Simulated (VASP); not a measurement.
Set up this calculation in VASP 6.6.1, as the native input.

| Item | Value |
| --- | --- |
| Task | single point |
| Functional | PBE |
| Potentials or basis | VASP PAW PBE potentials, release 64 (Y_sv, Pb_d) |
| Cutoff | 520 eV |
| k mesh | 3 × 3 × 2 |
| Occupations | methfessel-paxton, width 0.15 eV |
| Spin | no spin polarisation |
| Dipole correction | no |
| Further INCAR settings | ALGO = Fast; EDIFF = 1e-06; NBANDS = 55 |

The structure of Y2Pb5 (a cell with a defect) lies in POSCAR:

```
Y2Pb5
1.0
    4.8438790000      0.0000000000      0.0000000000
    0.0000000000      4.8438790000      0.0000000000
    0.0000000000      0.0000000000      9.6877580000
Y Pb
2 5
Direct
   -0.0006325509      0.0424110511      0.0062676008
   -0.0006360605     -0.0238715707      0.4969364429
   -0.0006226415      0.5140720897      0.2440736030
    0.4993766360      0.0199106955      0.2464954224
    0.4993787004      0.6182437670     -0.0656407809
   -0.0006548471      0.4497804342      0.7457531454
    0.4993615654      0.4846429896      0.5075555149
```

These files were run (other wordings do the same):

INCAR

```
SYSTEM = Y2Pb5
ALGO     = Fast           ! electronic algorithm
EDIFF    = 1E-6           ! SCF threshold, eV
ENCUT    = 520            ! plane-wave cutoff, eV
GGA      = PE             ! functional
ISIF     = 2              ! what is computed and relaxed
ISMEAR   = 1              ! smearing method
LASPH    = .TRUE.         ! aspherical terms in the spheres
LCHARG   = .FALSE.        ! write CHGCAR
LREAL    = .FALSE.        ! projectors in reciprocal space
LWAVE    = .FALSE.        ! write WAVECAR
NBANDS   = 55             ! bands
NELM     = 100            ! most SCF steps
PREC     = Accurate       ! precision mode
SIGMA    = 0.15           ! smearing width, eV
```

KPOINTS

```
k-points
0
G
  3 3 2
  0 0 0
```

Potentials or basis: VASP PAW PBE potentials, release 64 (Y_sv, Pb_d).

Command:

```sh
$ cat potpaw_PBE.64/Y_sv/POTCAR potpaw_PBE.64/Pb_d/POTCAR > POTCAR
$ mpirun -np 1 vasp_std > vasp.out
```

It gave:

```
Pressure               : -1.7 GPa
Largest force          : 0.584 eV/Å
Band gap on the k mesh : none (metal or under the smearing width)
```

Caveat: the k mesh is coarse (spacing up to 0.43 Å⁻¹), so the values aren't converged.

It took 5.2 min on 1 thread of Intel(R) Xeon(R) Platinum 8488C (Sapphire Rapids) (shared host), peak memory 0.35 GiB.
